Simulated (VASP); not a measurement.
# Gap, carriers and strain in CdCl2 (P-1), part 5 of 11

Wanted: where the band edges of CdCl2 lie, how heavy the carriers are and how strain moves the gap. The start is a computed cell from the Materials Project.

VASP 6.6.1, plane waves and PAW; the level of theory is named at each step.

So far, least gap on mesh and path (eV): step 3 (bands on a dense mesh, LDA) 3.40; step 5 (bands with spin-orbit coupling, LDA, spin-orbit coupling) 3.40.

## Step 7: Dielectric tensor, Born charges and zone-centre modes (continued)

Level of this step: LDA; plane waves and PAW (Cd, Cl) (VASP).

OUTCAR, selected parts (step 7):

```text
   k-points           NKPTS =    436   k-points in BZ     NKDIM =    436   number of bands    NBANDS=     19

   NELECT =      26.0000    total number of electrons

  Total       -1.0991421     -1.1334772     -0.5462021      0.0257564     -0.0007569      0.0005199
  in kB      -22.1129222    -22.8036873    -10.9886824      0.5181767     -0.0152283      0.0104592
  external PRESSURE =     -18.6350973 kB  Pullay stress =       0.0000000 kB

 POSITION                                       TOTAL-FORCE (eV/Angst)
 -----------------------------------------------------------------------------------
      2.88690      1.67419      0.00000         0.000000      0.000000      0.000000
      4.81348      2.79081      1.38183        -0.002150      0.002321     -0.001769
      1.60500      1.02866      4.78363         0.002150     -0.002321      0.001769
 -----------------------------------------------------------------------------------
    total drift:                                0.000000      0.000000      0.000000

 MACROSCOPIC STATIC DIELECTRIC TENSOR (including local field effects in DFT)
 ------------------------------------------------------
           3.598597    -0.012472    -0.002818
          -0.012473     3.613322    -0.005668
          -0.002817    -0.005668     2.748375
 ------------------------------------------------------

 PIEZOELECTRIC TENSOR (including local field effects)  for field in x, y, z        (C/m^2)
          XX          YY          ZZ          XY          YZ          ZX
  --------------------------------------------------------------------------------
  x     0.00000     0.00000     0.00000     0.00000     0.00000     0.00000
  y     0.00000     0.00000     0.00000     0.00000     0.00000     0.00000
  z     0.00000     0.00000     0.00000     0.00000     0.00000     0.00000

 BORN EFFECTIVE CHARGES (including local field effects) (in |e|, cummulative output)
 ---------------------------------------------------------------------------------
 ion    1
    1     2.65997    -0.00412    -0.00142
    2    -0.00409     2.66366    -0.00047
    3    -0.00372    -0.00295     1.33175
 ion    2
    1    -1.32998     0.00206     0.00071
    2     0.00205    -1.33183     0.00024
    3     0.00186     0.00147    -0.66587
 ion    3
    1    -1.32998     0.00206     0.00071
    2     0.00205    -1.33183     0.00024
    3     0.00186     0.00147    -0.66587

 Eigenvectors and eigenvalues of the dynamical matrix
 ----------------------------------------------------

   1 f  =    6.455025 THz    40.558118 2PiTHz  215.316454 cm-1    26.695826 meV
             X         Y         Z           dx          dy          dz
      2.886899  1.674187  0.000000     0.000000   -0.000000   -0.000000
      4.813475  2.790811  1.381826     0.001213    0.004005   -0.707094
      1.604997  1.028660  4.783627    -0.001213   -0.004005    0.707094

   2 f  =    6.112375 THz    38.405185 2PiTHz  203.886884 cm-1    25.278741 meV
             X         Y         Z           dx          dy          dz
      2.886899  1.674187  0.000000     0.012440    0.009193    0.621201
      4.813475  2.790811  1.381826    -0.010671   -0.007670   -0.553861
      1.604997  1.028660  4.783627    -0.010671   -0.007670   -0.553861

   3 f  =    4.651995 THz    29.229346 2PiTHz  155.173848 cm-1    19.239096 meV
             X         Y         Z           dx          dy          dz
      2.886899  1.674187  0.000000     0.525865    0.332081   -0.014439
      4.813475  2.790811  1.381826    -0.467672   -0.295949    0.013673
      1.604997  1.028660  4.783627    -0.467672   -0.295949    0.013673

   4 f  =    4.626323 THz    29.068044 2PiTHz  154.317521 cm-1    19.132926 meV
             X         Y         Z           dx          dy          dz
      2.886899  1.674187  0.000000    -0.331900    0.523943   -0.000768
      4.813475  2.790811  1.381826     0.296219   -0.468952    0.000978
      1.604997  1.028660  4.783627     0.296219   -0.468952    0.000978

   5 f  =    3.949269 THz    24.813987 2PiTHz  131.733423 cm-1    16.332855 meV
             X         Y         Z           dx          dy          dz
      2.886899  1.674187  0.000000    -0.000000   -0.000000   -0.000000
      4.813475  2.790811  1.381826     0.066681   -0.703945   -0.003872
      1.604997  1.028660  4.783627    -0.066681    0.703945    0.003872

   6 f  =    3.906945 THz    24.548057 2PiTHz  130.321647 cm-1    16.157818 meV
             X         Y         Z           dx          dy          dz
      2.886899  1.674187  0.000000     0.000000   -0.000000   -0.000000
      4.813475  2.790811  1.381826    -0.703955   -0.066673   -0.001585
      1.604997  1.028660  4.783627     0.703955    0.066673    0.001585

   7 f/i=    0.002972 THz     0.018675 2PiTHz    0.099144 cm-1     0.012292 meV
             X         Y         Z           dx          dy          dz
      2.886899  1.674187  0.000000     0.687113    0.252020    0.277442
      4.813475  2.790811  1.381826     0.386344    0.141772    0.155988
      1.604997  1.028660  4.783627     0.386344    0.141772    0.155988

   8 f/i=    0.005003 THz     0.031432 2PiTHz    0.166868 cm-1     0.020689 meV
             X         Y         Z           dx          dy          dz
      2.886899  1.674187  0.000000    -0.329308    0.127328    0.699574
      4.813475  2.790811  1.381826    -0.184450    0.071398    0.392238
      1.604997  1.028660  4.783627    -0.184450    0.071398    0.392238

   9 f/i=    0.011184 THz     0.070271 2PiTHz    0.373059 cm-1     0.046253 meV
             X         Y         Z           dx          dy          dz
      2.886899  1.674187  0.000000    -0.180515    0.731707   -0.217997
      4.813475  2.790811  1.381826    -0.100696    0.408952   -0.121929
      1.604997  1.028660  4.783627    -0.100696    0.408952   -0.121929

 MACROSCOPIC STATIC DIELECTRIC TENSOR IONIC CONTRIBUTION
 ------------------------------------------------------
           4.188257    -0.038698    -0.024354
          -0.038698     4.229973    -0.018354
          -0.024354    -0.018354     0.607151
 ------------------------------------------------------

 ELASTIC MODULI CONTR FROM IONIC RELAXATION (kBar)
 Direction    XX          YY          ZZ          XY          YZ          ZX
 --------------------------------------------------------------------------------
 XX        -273.6213   -270.3869   -353.8146     -5.3072    -14.1421     -5.1845
 YY        -270.3869   -270.4660   -351.6299     -2.0429      6.4136     -4.6039
 ZZ        -353.8146   -351.6299   -458.7637     -4.9327     -5.8190     -3.8082
 XY          -5.3072     -2.0429     -4.9327     -3.2474    -20.1819      1.1008
 YZ         -14.1421      6.4136     -5.8190    -20.1819   -127.6777     -5.9448
 ZX          -5.1845     -4.6039     -3.8082      1.1008     -5.9448   -194.0792
 --------------------------------------------------------------------------------

 PIEZOELECTRIC TENSOR IONIC CONTR  for field in x, y, z        (C/m^2)
          XX          YY          ZZ          XY          YZ          ZX
  --------------------------------------------------------------------------------
  x    -0.00000    -0.00000    -0.00000    -0.00000    -0.00000     0.00000
  y    -0.00000    -0.00000    -0.00000    -0.00000    -0.00000    -0.00000
  z     0.00000     0.00000     0.00000     0.00000     0.00000     0.00000

[... 8 parts as in an earlier step ...]

[... 2 further parts left out ...]
```

Energies printed during the response cycles are not total energies of the cell.

Numbers from this step:

```
bands                     : 19
irreducible k-points      : 436
pressure of the cell      : -1.864 GPa
largest force of the cell : 0.003625 eV/Å
Fermi energy              : -0.8601 eV
valence top at k          : 0.25, 0.4167, 0.1667
gap on the k-mesh         : 3.399 eV
```

Electronic dielectric tensor with local fields:

```
 3.60 -0.01  0.00
-0.01  3.61 -0.01
 0.00 -0.01  2.75
```

Ionic part of the static dielectric tensor:

```
 4.19 -0.04 -0.02
-0.04  4.23 -0.02
-0.02 -0.02  0.61
```

Born effective charge (e), principal values of the symmetric part by kind of site:

```
atom  atoms with these values    low  middle   high   mean
 Cd1                        1   1.33    2.66   2.67   2.22
 Cl2                        2  -1.33   -1.33  -0.67  -1.11
```

In full for Cd1:

```
2.66 0.00 0.00
0.00 2.66 0.00
0.00 0.00 1.33
```

Lines of the infrared spectrum (strongest = 100):

```
position (cm⁻¹)  squared mode dipole, relative
            130                            0.0
            132                            0.0
            154                            100
            155                             99
            204                             25
            215                            0.0
```

Transverse limit, no LO-TO splitting. Modes at Γ, with each element's share of the kinetic energy:

```
mode  frequency (cm⁻¹)  symmetry      IR  Cd %  Cl %
   1              -0.4  acoustic  8.6e-7    62    38
   2              -0.2  acoustic  6.7e-8    61    39
   3              -0.1  acoustic  6.1e-8    61    39
   4             130.3        Ag       0     0   100
   5             131.7        Ag       0     0   100
   6             154.3        Au    0.16    38    62
   7             155.2        Au    0.16    39    61
   8             203.9        Au   0.041    39    61
   9             215.3        Ag       0     0   100
```

Displacements in mode 4 (130.3 cm⁻¹), the largest set to 1:
```
Cd1  0.00  0.00  0.00
Cl2 -1.00 -0.09  0.00
Cl3  1.00  0.09  0.00
```

Displacements in mode 5 (131.7 cm⁻¹), the largest set to 1:
```
Cd1  0.00  0.00  0.00
Cl2  0.09 -1.00 -0.01
Cl3 -0.09  1.00  0.01
```

## Step 8: Bands on the mesh of the strain series

The unstrained gap is taken on the mesh of the strained cells, so that mesh errors cancel.

INCAR

```
SYSTEM = CdCl2
PREC = Accurate
ENCUT = 400
EDIFF = 1E-06
NELM = 100
ISMEAR = 0
SIGMA = 0.02
LREAL = .FALSE.
ALGO = Normal
GGA = CA
NBANDS = 26
LORBIT = 11
LWAVE = .FALSE.
LCHARG = .FALSE.
KPAR = 4
ISIF = 2
```

POSCAR

```
CdCl2
1.0
    3.8576180000      0.0000000000      0.0000000000
    1.9161800000      3.3483750000      0.0000000000
    0.6446740000      0.4710960000      6.1654530000
Cd Cl
1 2
Direct
    0.5000000000      0.5000000000      0.0000000000
    0.8119801272      0.8019492621      0.2241240807
    0.1880198728      0.1980507379      0.7758759193
```

KPOINTS

```
Automatic mesh
0
Gamma
8 8 6
0 0 0
```

KPOINTS_OPT

```
Line mode
16
Line-mode
Reciprocal
  0.00000000   0.00000000   0.50000000 X
  0.00000000   0.00000000   0.00000000 GAMMA

  0.00000000   0.00000000   0.00000000 GAMMA
  0.50000000   0.00000000   0.00000000 Y

  0.50000000   0.00000000   0.50000000 L
  0.00000000   0.00000000   0.00000000 GAMMA

  0.00000000   0.00000000   0.00000000 GAMMA
  0.00000000   0.50000000   0.00000000 Z

  0.00000000   0.50000000   0.50000000 N
  0.00000000   0.00000000   0.00000000 GAMMA

  0.00000000   0.00000000   0.00000000 GAMMA
  0.50000000   0.50000000   0.00000000 M

  0.50000000   0.50000000   0.50000000 R
  0.00000000   0.00000000   0.00000000 GAMMA
```

The projector-augmented-wave data sets are Cd and Cl (LDA family, release 64).

Run with:

```sh
> mpirun -np 4 vasp_std
```

The program printed:

```text
[... set-up lines as in an earlier step ...]
 entering main loop
       N       E                     dE             d eps       ncg     rms          rms(c)
DAV:   1     0.154809708761E+03    0.15481E+03   -0.10483E+04 10248   0.729E+02
DAV:   2    -0.913108283891E+00   -0.15572E+03   -0.14879E+03 12302   0.214E+02
DAV:   3    -0.971265189798E+01   -0.87995E+01   -0.87586E+01 12432   0.523E+01
DAV:   4    -0.978992710554E+01   -0.77275E-01   -0.77252E-01 12724   0.499E+00
DAV:   5    -0.979110084649E+01   -0.11737E-02   -0.11737E-02 12674   0.609E-01    0.861E+00
DAV:   6    -0.925358661009E+01    0.53751E+00   -0.64771E-01 12116   0.986E+00    0.697E+00
DAV:   7    -0.920083304705E+01    0.52754E-01   -0.21862E-01 12354   0.292E+00    0.308E+00
DAV:   8    -0.919435421978E+01    0.64788E-02   -0.49051E-02 12350   0.196E+00    0.526E-01
DAV:   9    -0.919378452891E+01    0.56969E-03   -0.43635E-03 12572   0.761E-01    0.215E-01
DAV:  10    -0.919374190019E+01    0.42629E-04   -0.36682E-04 12248   0.127E-01    0.423E-02
DAV:  11    -0.919373776460E+01    0.41356E-05   -0.11027E-04 12474   0.984E-02    0.292E-02
DAV:  12    -0.919373815840E+01   -0.39379E-06   -0.12875E-05 12098   0.241E-02    0.788E-03
DAV:  13    -0.919373835709E+01   -0.19870E-06   -0.16749E-06 11648   0.119E-02
   1 F= -.91937384E+01 E0= -.91937384E+01  d E =-.115291E-19
 Start KPOINTS_OPT (optional k-point list driver)
k-point batch [1-112\112]
       N       E                     dE             ncg
DAV:   1     0.445127137889E+04   -0.36190E+05     5864
DAV:   2    -0.131670679154E+05   -0.17618E+05     6960
DAV:   3    -0.141888674500E+05   -0.10218E+04     7128
DAV:   4    -0.141981432085E+05   -0.92758E+01     7154
DAV:   5    -0.141982834205E+05   -0.14021E+00     7322
DAV:   6    -0.141982862816E+05   -0.28610E-02     7004
DAV:   7    -0.141982863484E+05   -0.66768E-04     7302
DAV:   8    -0.141982863498E+05   -0.14076E-05     5380
DAV:   9    -0.141982863500E+05   -0.20461E-06     4656
```

Elapsed: 35 s, on 4 MPI ranks of Intel Xeon 6975P-C (Granite Rapids), shared host; peak memory 1.8 GiB.

From OUTCAR (step 8):

```text
   k-points           NKPTS =    196   k-points in BZ     NKDIM =    196   number of bands    NBANDS=     26

   NELECT =      26.0000    total number of electrons

 E-fermi :  -0.8954

 k-point     2 :       0.1250    0.0000    0.0000
  band No.  band energies     occupation
    ...
      9      -2.1443      2.00000
     10      -1.8470      2.00000
     11      -1.4663      2.00000
     12      -1.2307      2.00000
     13      -1.0918      2.00000
     14       2.9169      0.00000
     15       5.4618      0.00000
     16       7.0979      0.00000
     17       8.2170      0.00000
     18       9.2253      0.00000
    ...

  Total       -1.0935732     -1.1276946     -0.5419179      0.0257518     -0.0008138      0.0005077
  in kB      -22.0008839    -22.6873499    -10.9024927      0.5180835     -0.0163720      0.0102148
  external PRESSURE =     -18.5302421 kB  Pullay stress =       0.0000000 kB

 POSITION                                       TOTAL-FORCE (eV/Angst)
 -----------------------------------------------------------------------------------
      2.88690      1.67419      0.00000        -0.000000      0.000000      0.000000
      4.81348      2.79081      1.38183        -0.002145      0.002319     -0.001744
      1.60500      1.02866      4.78363         0.002145     -0.002319      0.001744
 -----------------------------------------------------------------------------------
    total drift:                                0.000000      0.000000      0.000000

  FREE ENERGIE OF THE ION-ELECTRON SYSTEM (eV)
  ---------------------------------------------------
  free  energy   TOTEN  =        -9.1937383571 eV

  energy  without entropy=       -9.1937383571  energy(sigma->0) =       -9.19373836

[... 10 parts as in an earlier step ...]

[... 6 further parts left out ...]
```

Numbers from this step:

| Item | Value |
| --- | --- |
| SCF cycles | 13 |
| bands | 26 |
| irreducible k-points | 196 |
| free energy (TOTEN) | -9.194 eV |
| Fermi energy | -0.8954 eV |
| pressure | -1.853 GPa |
| least gap on mesh and path | 3.405 eV |
| least direct gap on mesh and path | 3.468 eV |
| valence top at k | 0.25, 0.5, 0.3333 |

The electronic bands at the labelled points (eV, zero at the valence-band top; v1 is the highest filled band, c1 the lowest empty one):

```
          point     v4     v3     v2     v1    c1    c2    c3    c4
              X  -0.75  -0.68  -0.08  -0.03  4.28  5.80  8.92  8.93
0.53 of the way  -0.69  -0.60  -0.08  -0.07  3.78  5.91  8.92  8.96
              Γ  -0.66  -0.25  -0.13  -0.06  3.40  5.95  8.92  9.01
0.53 of the way  -1.22  -1.16  -0.21  -0.07  4.86  6.90  8.27  9.68
              Y  -1.65  -1.48  -0.31  -0.06  4.84  7.00  9.03  9.67
      jump to L  -1.62  -1.09  -0.18  -0.07  4.59  6.66  9.40  9.40
0.53 of the way  -1.13  -1.00  -0.19  -0.08  4.81  6.64  8.16  9.59
              Γ  -0.66  -0.25  -0.13  -0.06  3.40  5.95  8.92  9.01
0.53 of the way  -1.23  -1.16  -0.23  -0.06  4.86  6.93  8.26  9.69
              Z  -1.65  -1.46  -0.35  -0.06  4.85  7.05  9.07  9.66
      jump to N  -1.61  -1.12  -0.15  -0.05  4.58  6.63  9.37  9.41
0.47 of the way  -1.22  -1.10  -0.15  -0.08  4.91  6.57  8.43  9.65
              Γ  -0.66  -0.25  -0.13  -0.06  3.40  5.95  8.92  9.01
0.47 of the way  -1.15  -0.94  -0.13  -0.07  4.66  6.75  8.03  9.55
              M  -1.69  -1.45  -0.05  -0.02  4.65  6.67  8.63  9.55
      jump to R  -1.60  -1.10  -0.39  -0.17  4.74  7.04  8.97  9.79
0.53 of the way  -1.09  -0.97  -0.34  -0.15  4.64  7.08  7.99  9.57
              Γ  -0.66  -0.25  -0.13  -0.06  3.40  5.95  8.92  9.01
```

Of the projections kept (Cd, Cl), the largest for each band there; the rest of the weight can lie on other orbitals:

```
point       v4       v3       v2       v1       c1       c2       c3       c4
    X  Cl 0.97  Cl 0.97  Cl 0.85  Cl 0.85  Cl 0.53  Cd 0.57  Cd 0.93  Cd 0.93
    Γ  Cl 0.97  Cl 0.99  Cl 0.85  Cl 0.85  Cd 0.52  Cd 0.70  Cd 0.92  Cd 0.92
    Y  Cl 0.93  Cl 0.95  Cl 0.88  Cl 0.87  Cd 0.63  Cd 0.58  Cd 0.54  Cd 0.66
    L  Cl 0.93  Cl 0.95  Cl 0.88  Cl 0.88  Cd 0.64  Cd 0.53  Cd 0.77  Cd 0.83
    Γ  Cl 0.97  Cl 0.99  Cl 0.85  Cl 0.85  Cd 0.52  Cd 0.70  Cd 0.92  Cd 0.92
    Z  Cl 0.93  Cl 0.95  Cl 0.88  Cl 0.87  Cd 0.63  Cd 0.57  Cd 0.54  Cd 0.68
```

The value for the least gap on mesh and path stays at 3.40 eV, as in step 3 (changed since: k-mesh 8×8×6 and points per path segment 16).

(Part 5 of 11 ends here.)

[Lines on the potential files, build, host, timing and source positions are cut from VASP's logs without a mark.]

[Logs are printed without paths, hosts, clocks, repeated set-up lines and the standing remarks that a program may print on its own settings, such as how far it seeks lower states.]

[Hosts, paths, dates, database ids (printed as entryN), source tags and the programs' standing remarks are cut or masked in the printed files.]

[In band tables of VASP the shares of atoms and orbitals are scaled to a sum of 1 inside the atoms' spheres.]

[Gaps and slopes under strain along one axis are those of the sampled path and mesh points; where strain splits equal valleys, another of them can be the edge.]
